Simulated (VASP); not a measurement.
# CdTe: kernels and solvers of the Casida equation on one ground state

CdTe, F-43m (no. 216), 2 atoms in the cell. HSE06, TDDFT by the Casida equation; PAW potentials Te_GW, Cd_GW (PBE set).

## Input

INCAR.step1:
```
  PREC = Accurate
  ENCUT = 200
  ISMEAR = 0
  SIGMA = 0.02
  EDIFF = 1E-5
  LASPH = True
  KPAR = 4
  LWAVE = True
  LCHARG = False
  NBANDS = 21
```

INCAR.step2, as INCAR.step1 but for:
```
- EDIFF = 1E-5
+ EDIFF = 1E-7
+ LOPTICS = True
+ ALGO = Normal
+ NEDOS = 2000
+ CSHIFT = 0.1
+ GGA = PE
+ LHFCALC = True
+ HFSCREEN = 0.2
+ ISTART = 1
+ PRECFOCK = Fast
```

INCAR.step3:
```
  PREC = Accurate
  ENCUT = 200
  ISMEAR = 0
  SIGMA = 0.02
  EDIFF = 1E-7
  LASPH = True
  KPAR = 4
  LWAVE = False
  LCHARG = False
  ALGO = TDHF
  NBANDS = 21
  NBANDSO = 4
  NBANDSV = 4
  IBSE = 2
  NBSEEIG = 4
  LHARTREE = True
  LADDER = True
  LFXC = True
  ENCUTGW = 150
  GGA = PE
  LHFCALC = True
  HFSCREEN = 0.2
  ISTART = 1
  PRECFOCK = Fast
  ANTIRES = 0
  OMEGAMAX = 25
  CSHIFT = 0.15
  NOMEGA = 1000
```

INCAR.step4, as INCAR.step3 but for:
```
- ANTIRES = 0
+ ANTIRES = 1
```

INCAR.step5 changes the same tag again: ANTIRES = 2.

INCAR.step6, as INCAR.step5 but for:
```
- LHARTREE = True
- LADDER = True
- LFXC = True
- ANTIRES = 2
+ LHARTREE = False
+ LADDER = False
+ LFXC = False
+ ANTIRES = 0
```

INCAR.step7, as INCAR.step6 but for:
```
- LHARTREE = False
- ANTIRES = 0
+ LHARTREE = True
+ ANTIRES = 2
```

INCAR.step8, as INCAR.step7 but for:
```
- IBSE = 2
- LADDER = False
- LFXC = False
- ANTIRES = 2
+ IBSE = 3
+ LADDER = True
+ LFXC = True
+ ANTIRES = 0
+ BSEPREC = High
```

INCAR.step9, as INCAR.step8 but for:
```
- IBSE = 3
- BSEPREC = High
+ IBSE = 1
```

INCAR.step10, as INCAR.step9 but for:
```
- IBSE = 1
+ IBSE = 0
```

INCAR.step11, as INCAR.step10 but for:
```
- IBSE = 0
+ IBSE = 2
+ LTRIPLET = True
```

INCAR.step12, as INCAR.step11 but for:
```
- LHARTREE = True
- LTRIPLET = True
+ LHARTREE = False
```

INCAR.step13, as INCAR.step12 but for:
```
- LHARTREE = False
- LFXC = True
+ LHARTREE = True
+ LFXC = False
```

INCAR.step14, as INCAR.step13 but for:
```
- KPAR = 4
- IBSE = 2
- LFXC = False
+ IBSE = 0
+ LFXC = True
```

KPOINTS:
```
k-points
0
Gamma
  6 6 6
```

POSCAR:
```
CdTe
1.0
    0.0000000000      3.2050000000      3.2050000000
    3.2050000000      0.0000000000      3.2050000000
    3.2050000000      3.2050000000      0.0000000000
Te Cd
1 1
Direct
    0.7500000000      0.7500000000      0.7500000000
    0.0000000000      0.0000000000      0.0000000000
```

Commands (each step's output is kept before the next begins):
```
cat potpaw_PBE.64/Te_GW/POTCAR potpaw_PBE.64/Cd_GW/POTCAR > POTCAR
cp INCAR.step1 INCAR
mpirun -np 4 vasp_std > vasp.out
cp INCAR.step2 INCAR
mpirun -np 4 vasp_std > vasp.out
cp INCAR.step3 INCAR
mpirun -np 4 vasp_std > vasp.out
cp INCAR.step4 INCAR
mpirun -np 4 vasp_std > vasp.out
cp INCAR.step5 INCAR
mpirun -np 4 vasp_std > vasp.out
cp INCAR.step6 INCAR
mpirun -np 4 vasp_std > vasp.out
cp INCAR.step7 INCAR
mpirun -np 4 vasp_std > vasp.out
cp INCAR.step8 INCAR
mpirun -np 4 vasp_std > vasp.out
cp INCAR.step9 INCAR
mpirun -np 4 vasp_std > vasp.out
cp INCAR.step10 INCAR
mpirun -np 4 vasp_std > vasp.out
cp INCAR.step11 INCAR
mpirun -np 4 vasp_std > vasp.out
cp INCAR.step12 INCAR
mpirun -np 4 vasp_std > vasp.out
cp INCAR.step13 INCAR
mpirun -np 4 vasp_std > vasp.out
cp INCAR.step14 INCAR
mpirun -np 1 vasp_std > vasp.out
```

## Result

- Direct gap on the mesh (eV): 1.72
- Gap on the mesh (eV): 1.72
- Bands: 21

One ground state, settings moved in the last step alone:

| Settings | ε at zero frequency | Main peak (eV) | First excitation (eV) | First bright (eV) | Binding (eV) | Time (s) |
|---|---|---|---|---|---|---|
| LOPTICS | 7.19 | 4.92 | – | – | – | 407 |
| full kernel, Tamm-Dancoff | 7.35 | 4.83 | 1.696 | 1.696 | 0.019 | 57 |
| full kernel, ANTIRES 1 | 7.23 | 4.84 | 1.698 | 1.698 | 0.018 | 86 |
| full kernel, ANTIRES 2 | 7.23 | 4.83 | 1.696 | 1.696 | 0.019 | 127 |
| independent particles | 6.89 | 4.93 | 1.716 | 1.716 | 0.000 | 22 |
| RPA: Hartree term alone, ANTIRES 2 | 6.27 | 4.96 | 1.719 | 1.719 | -0.003 | 83 |
| Lanczos (IBSE 3) | 7.35 | 4.83 | – | – | – | 50 |
| time evolution (IBSE 1) | 7.34 | 4.83 | – | – | – | 94 |
| KPAR with the old driver (IBSE 0) | – | – | – | – | – | no result |
| triplet | – | – | 1.693 | – | 0.022 | 38 |
| ladder without the Hartree term | 7.64 | 4.61 | 1.693 | 1.693 | 0.022 | 39 |
| without the local kernel | 7.19 | 4.85 | 1.698 | 1.698 | 0.018 | 59 |
| old driver (IBSE 0) on one core | 7.35 | 4.83 | 1.696 | 1.696 | 0.019 | 192 |

Make-up of the lowest excitation, one of 3 of equal energy, so its shares depend on the choice among them:

| k point | From band | To band | Share |
|---|---|---|---|
| 0.000 0.000 0.000 | 9 | 10 | 0.66 |
| 0.000 0.000 0.000 | 7 | 10 | 0.28 |
| 0.000 0.000 0.000 | 8 | 10 | 0.06 |
| 0.000 0.167 0.000 | 9 | 10 | 0.00 |
| 0.000 0.000 -0.167 | 9 | 10 | 0.00 |
| 0.000 -0.167 0.000 | 9 | 10 | 0.00 |

Limits: The 6×6×6 mesh is coarse for a spectrum: peaks stand apart that a denser mesh merges, and ε at zero frequency can be far too high in small-gap crystals; the k mesh sets how far the pair can spread, so a weakly bound exciton's binding is too large on it; spin-orbit coupling is left out, which can matter with atoms this heavy.

VASP 6.6.1 took 1268 s on 4 cores (Intel Xeon Platinum 8488C (Sapphire Rapids)), a shared host.
